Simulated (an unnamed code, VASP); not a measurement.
# Cross-check of Ti2HSe4O between VASP and the unnamed code

Aim: how closely do two programs agree when they are given the same cell, functional and k mesh?

Calculated with the unnamed code; plane waves, with VASP 6.6.1 beside it; single point at PBE.

**1. The structure**

The cell holds 16 atoms: 8 Se, 4 Ti, 2 O and 2 H. Cell: a = 7.072 Å, b = 7.072 Å, c = 22.746 Å, α = 90.0°, β = 90.0°, γ = 120.0°. It derives from TiSe2. H2O2 (donor) over a top site of the (0 0 1) slab of TiSe2, cut from the database cell (so at first; earlier steps may have moved the atoms). Vacuum lies along c.

**2. The unnamed code: single point, PBE**

The unnamed code runs on its default PAW (the set named soft_2) files.

With cell and atoms fixed, the geometry can't cause a difference; cores, projectors, grids and the points listed under the comparison can.

input.yaml reads:

```yaml
crystal:
  lattice:
    - [7.0720036133, 0.0, 0.0]
    - [-3.5360018066, 6.1245347847, 0.0]
    - [0.0, 0.0, 22.7459416]
  atoms:
    - { symbol: Se, position: [0.33333333, 0.16666667, 0.34379759] }
    - { symbol: Se, position: [0.33333333, 0.66666667, 0.34379759] }
    - { symbol: Se, position: [0.83333333, 0.16666667, 0.34379759] }
    - { symbol: Se, position: [0.83333333, 0.66666667, 0.34379759] }
    - { symbol: Se, position: [0.1667119888, 0.333178779, 0.479361868] }
    - { symbol: Se, position: [0.166697582, 0.8334397505, 0.4794315074] }
    - { symbol: Se, position: [0.6667036549, 0.333367667, 0.4793955266] }
    - { symbol: Se, position: [0.6664215619, 0.8331542234, 0.4779005455] }
    - { symbol: Ti, position: [0.0013653948, 0.001320173, 0.4113415083] }
    - { symbol: Ti, position: [0.9991379553, 0.5002098995, 0.4114892354] }
    - { symbol: Ti, position: [0.5000714275, 0.999506511, 0.4115196114] }
    - { symbol: Ti, position: [0.4995810116, 0.4988670888, 0.4113991538] }
    - { symbol: O, position: [0.6585494364, 0.8811982137, 0.6714346787] }
    - { symbol: O, position: [0.6727734999, 0.8796636404, 0.606782551] }
    - { symbol: H, position: [0.5321724377, 0.7355754698, 0.6778456942] }
    - { symbol: H, position: [0.8044794583, 0.8678353843, 0.6018877723] }
hamiltonian:
  xc: pbe
  pseudopotentials: { kind: paw }
kpoints:
  mp_grid: { grid: [3, 3, 1] }
scf:
  occupations: { method: gaussian, width: 0.05 }
  n_extra_bands: 8
efield:
  axis: 3
  dipole_correction: true
  ramp_width: 0.04
output:
  forces: true
  eigenvalues: true
  write_density: true
  write_potential: true
  elf: true
  volumetric_format: npy
```

The run is started by

```
$ dft run input.yaml --threads 4 --pin off --max-ram 9216MiB --backend cpu --events-out ev --progress --plain --runs-dir out
```

Numbers of over 12 decimals in the logs are rounded to 6 here.

Output:

```text
scf.n_extra_bands = 8 over 95 filled bands (N_el = 190.0): the run solves 103 bands
Engine: dft, x86_64-unknown-linux-gnu
Pseudopotentials: kind: paw
Pseudopotential: Se, paw, valence charge 16, recommended cutoff 420 eV (normal), Se.paw
Pseudopotential: Ti, paw, valence charge 12, recommended cutoff 420 eV (normal), Ti.paw
Pseudopotential: O, paw, valence charge 6, recommended cutoff 420 eV (normal), O.paw
Pseudopotential: H, paw, valence charge 1, recommended cutoff 420 eV (normal), H.paw
Functional definition: PBE
  parameter kappa = 0.804
  parameter beta = 0.066725
  exchange = pbe_x(kappa = kappa, mu = beta*pi^2/3)
  correlation = pbe_c(beta = beta)
Crystal: 16 atoms, lattice volume = 985.189 Å³
Basis set: ecut = 420 eV, 19151 PW (Γ), exchange–correlation on 96×96×320 points (8 copies of the dense FFT grid, shifted against one another)
Bands: 103, of which v1, the nominal top of the filled ones, is band 95 counted from 1 (94 counted from 0)
Symmetry: 1 space group operations
Space group: P1 (ITA 1), of the structure as read, at distance tolerance 1.0e-4 Å
k-points: 5 of 9 (time reversal used)
Non-local potential: Se, projectors of the file, l = 0: 2, l = 1: 2, l = 2: 3, l = 3: 1
Non-local potential: Ti, projectors of the file, l = 0: 3, l = 1: 2, l = 2: 3, l = 3: 1
Non-local potential: O, projectors of the file, l = 0: 2, l = 1: 2, l = 2: 1
Non-local potential: H, projectors of the file, l = 0: 2, l = 1: 1
PAW form: soft (Blöchl's): semilocal exchange-correlation on the pseudo side does not see the compensation charge
PAW one-centre angular grid: Se, 590 points (default); XC on 64 Gauss nodes
PAW one-centre angular grid: Ti, 590 points (default); XC on 64 Gauss nodes
PAW one-centre angular grid: O, 110 points (default); XC on 64 Gauss nodes
PAW one-centre angular grid: H, 110 points (default); XC on 64 Gauss nodes
Initial density: superposition of atomic densities (neutral atoms: chi_scale 0, normalization atom), corrected by the library's trained network
Initial wavefunctions: pseudopotential atomic-orbital guess
Functional: x = pbe(κ = 0.804, μ = 0.219515), c = pbe(β = 0.066725)
SCF iter   1: F=—  HF=-54927.881351 eV  |F-HF|=—  |Δ(HF+E_count)|=         —  Δρ=2.23e-3  dr2=5.14e-2  ethr=1.77e-3  p=-0.011 e·Å  D=-1.93e-3 V/Å  ΔV_dip=0.04 eV  dr2_dipole=1.65e-3  V_vac-E_F(+/−)=5.44/5.39 eV  ⟨swp⟩=5.6  Hψ=2076  notcnv=0
efield: sawtooth ramp at fractional position 0.9908 (placed from the atoms, in the widest stretch of the axis that holds none; the zero of the levels goes with the place), width 0.0400; the density the first Hamiltonian is built on has a dipole p = -0.011 e·Å; the dipole correction subtracts the counter field D = -1.93e-3 V/Å, which shifts the + side's vacuum level by +0.04 eV against the − side's; the planar-averaged density in the ramp window peaks in size at 3.7e-5 e/Å³
preconditioner: auto → LDOS  [insulator: Δε(μ)=0.136 eV  Ē_g=6.349 eV  σ=0.050 eV  W_gap=0.57  n_scr=152 (ndim 8)  ℏωp=10.3 eV  f_vac=0.676  D(μ)=6.74/eV (n_scr^D=26)  ε∞_Penn≈3.6  β→1.0]
SCF iter   2: F=—  HF=-54927.897586 eV  |F-HF|=—  |Δ(HF+E_count)|=   1.62e-2  Δρ=2.52e-3  dr2=6.22e-2  ethr=2.71e-5  p=0.032 e·Å  D=5.94e-3 V/Å  ΔV_dip=-0.14 eV  dr2_dipole=1.99e-3  V_vac-E_F(+/−)=5.24/5.37 eV  ⟨swp⟩=3.0  Hψ=989  notcnv=0  defer=12
SCF iter   3: F=—  HF=-54927.883100 eV  |F-HF|=—  |Δ(HF+E_count)|=   1.45e-2  Δρ=1.04e-3  dr2=8.49e-3  ethr=2.71e-5  p=0.001 e·Å  D=1.20e-4 V/Å  ΔV_dip=-0.00 eV  dr2_dipole=8.53e-5  V_vac-E_F(+/−)=5.33/5.34 eV  ⟨swp⟩=3.0  Hψ=824  notcnv=0  defer=12
SCF iter   4: F=—  HF=-54927.881178 eV  |F-HF|=—  |Δ(HF+E_count)|=   1.92e-3  Δρ=4.51e-4  dr2=1.82e-3  ethr=4.47e-6  p=0.007 e·Å  D=1.32e-3 V/Å  ΔV_dip=-0.03 eV  dr2_dipole=2.57e-6  V_vac-E_F(+/−)=5.30/5.33 eV  ⟨swp⟩=3.0  Hψ=935  notcnv=0  defer=1
SCF iter   5: F=—  HF=-54927.880778 eV  |F-HF|=—  |Δ(HF+E_count)|=   3.99e-4  Δρ=5.36e-5  dr2=3.91e-5  ethr=9.56e-7  p=0.007 e·Å  D=1.26e-3 V/Å  ΔV_dip=-0.03 eV  dr2_dipole=1.90e-6  V_vac-E_F(+/−)=5.31/5.34 eV  ⟨swp⟩=2.0  Hψ=690  notcnv=0  defer=1
SCF iter   6: F=—  HF=-54927.880980 eV  |F-HF|=—  |Δ(HF+E_count)|=   2.02e-4  Δρ=2.68e-5  dr2=5.94e-6  ethr=2.06e-8  p=0.008 e·Å  D=1.41e-3 V/Å  ΔV_dip=-0.03 eV  dr2_dipole=2.82e-8  V_vac-E_F(+/−)=5.30/5.34 eV  ⟨swp⟩=3.0  Hψ=705  notcnv=0  defer=1
SCF iter   7: F=—  HF=-54927.880987 eV  |F-HF|=—  |Δ(HF+E_count)|=   7.27e-6  Δρ=7.16e-6  dr2=8.57e-7  ethr=3.13e-9  p=0.008 e·Å  D=1.41e-3 V/Å  ΔV_dip=-0.03 eV  dr2_dipole=9.76e-9  V_vac-E_F(+/−)=5.30/5.34 eV  ⟨swp⟩=2.0  Hψ=700  notcnv=0  defer=1
SCF iter   8: F=—  HF=-54927.880988 eV  |F-HF|=—  |Δ(HF+E_count)|=   1.02e-6  Δρ=2.88e-6  dr2=1.31e-7  ethr=4.51e-10  p=0.008 e·Å  D=1.41e-3 V/Å  ΔV_dip=-0.03 eV  dr2_dipole=7.77e-10  V_vac-E_F(+/−)=5.30/5.34 eV  ⟨swp⟩=2.0  Hψ=961  notcnv=0  defer=1
SCF iter   9: F=-54927.880989 eV  HF=-54927.880989 eV  |F-HF|=4.25e-8  |Δ(HF+E_count)|=   1.82e-7  Δρ=1.03e-6  dr2=1.88e-8  ethr=5.26e-11  p=0.008 e·Å  D=1.41e-3 V/Å  ΔV_dip=-0.03 eV  dr2_dipole=1.01e-11  V_vac-E_F(+/−)=5.30/5.34 eV  ⟨swp⟩=14.0  Hψ=3710  notcnv=0
SCF 1 converged in 9 iterations: F = -54927.880989 eV  dr2 = 1.88e-8
  greatest PAW one-centre occupation: 1.000 electrons in one spin orbital (limit 2), on the Se atom at site 7 (counted from 0), in its partial waves of l = 2
WARN: The output density's exchange-correlation potential varies sharply where the density is thin. Do not read a vacuum level from v_tot or v_xc, or from such a field of the output density. On a cell that repeats whose density bears no net charge and no dipole along the vacuum's axis use v_es (v_loc + v_h of the components); under efield.dipole_correction with no amplitude use v_es + v_field, which holds any externa [...]
SCF converged after 9 iterations
Free energy (F): -54927.880989 eV
Harris-Foulkes:  -54927.880989 eV  (|F-HF|=4.25e-8)
Internal energy: -54927.872593 eV  (E = F + TS)
E sigma→0 (E₀):  -54927.876791 eV
Entropy (-TS):   -0.008396 eV (-0.525 meV/atom)
Fermi energy:    -1.149109 eV
Dipole field:    D = 0.001413 V/Å  (p = 0.007693 e·Å, saw-weighted, corrected)
Work function:   Φ+ = 5.3040 eV   Φ− = 5.3361 eV
Levels:          The Fermi level and band energies are counted from a zero that moves with the ramp; work functions are not
--- Per-component energies (eV) ---
  E_band       = -5722.087044
  E_kinetic    = 2408.509113
  E_local      = -176443.128858  (includes V_loc(G=0)·N_el)
  E_nonlocal   = -4641.316782
  E_hartree    = 86716.074192
  E_xc         = -1389.374808
  E_vxc        = -1484.672217  (∫ρ·V_xc dr)
  E_paw        = -19791.461357  (= ΣΔE_a)
  E_vpaw       = 1005.872744  (= ΣTr[D̂ρ^β])
  E_aug_tail   = -0.002118  (compensation charges beyond the density's cutoff)
  E_efield     = 0.000005  (sawtooth field / dipole correction)
  E_vefield    = 0.504555  (∫n·V_field dr)
  E_ewald      = 58212.828020
  E_smearing   = -0.008396  (= −TS)
  E_closure    = 0.000000  (closes the sum)
  Σ components = -54927.880989   (vs F -54927.880989, Δ=0.00e0)
--- Forces (eV/Å), atoms counted from 1 ---
  atom   1  Se     0.00081597    -0.00391593    -0.17982765
  atom   2  Se    -0.01416366     0.00497800    -0.13341349
  atom   3  Se    -0.00549745     0.01536589    -0.14890226
  atom   4  Se     0.02612318    -0.01824525    -0.15856497
  atom   5  Se     0.00492531    -0.00367163     0.11364062
  atom   6  Se     0.00383854    -0.00249028     0.11394228
  atom   7  Se     0.00211205     0.00017160     0.11327692
  atom   8  Se    -0.00212358    -0.00268195     0.13601613
  atom   9  Ti    -0.00511783    -0.00194871    -0.00856404
  atom  10  Ti    -0.00380915    -0.00126346     0.00170592
  atom  11  Ti     0.00422773    -0.00373955    -0.00849267
  atom  12  Ti    -0.00046542     0.00689803    -0.00762330
  atom  13  O     -0.02635766    -0.13709324    -0.05925109
  atom  14  O      0.15256062    -0.01180150     0.17926201
  atom  15  H      0.06470001     0.14715815    -0.01662042
  atom  16  H     -0.20177684     0.01227601     0.06342193
  max |Σ_I F_I| component: 8.17e-6 eV/Å
--- Band table (eV; the first three rows and the last of 5) ---
  k-point 0: bands = [... 91 lower, -2.2422, -2.2301, -1.1707, -1.1691, -1.1541, -0.6953, -0.6947, -0.6931, ... 4 higher]
  k-point 1: bands = [... 91 lower, -2.5048, -2.2026, -2.0499, -1.7055, -1.0179, -0.6624, -0.4211, -0.4168, ... 4 higher]
  k-point 2: bands = [... 91 lower, -2.5300, -2.2004, -2.0522, -1.7049, -1.0200, -0.6628, -0.4219, -0.4154, ... 4 higher]
  k-point 4: bands = [... 91 lower, -2.5247, -2.2020, -2.0496, -1.7053, -1.0179, -0.6621, -0.4201, -0.4173, ... 4 higher]
```

Elapsed: 13 s, on 4 threads of Intel Xeon Platinum 8488C (Sapphire Rapids), shared host; peak memory 2.4 GiB; 51 s of CPU time.

[end of part 1 of 2]

[Lines on the potential files, build, host, timing and source positions are cut from VASP's logs without a mark.]

[Logs are printed without paths, hosts, clocks, repeated set-up lines and the standing remarks that a program may print on its own settings, such as how far it seeks lower states.]

[Hosts, paths, dates, database ids (printed as entryN), source tags and the programs' standing remarks are cut or masked in the printed files.]
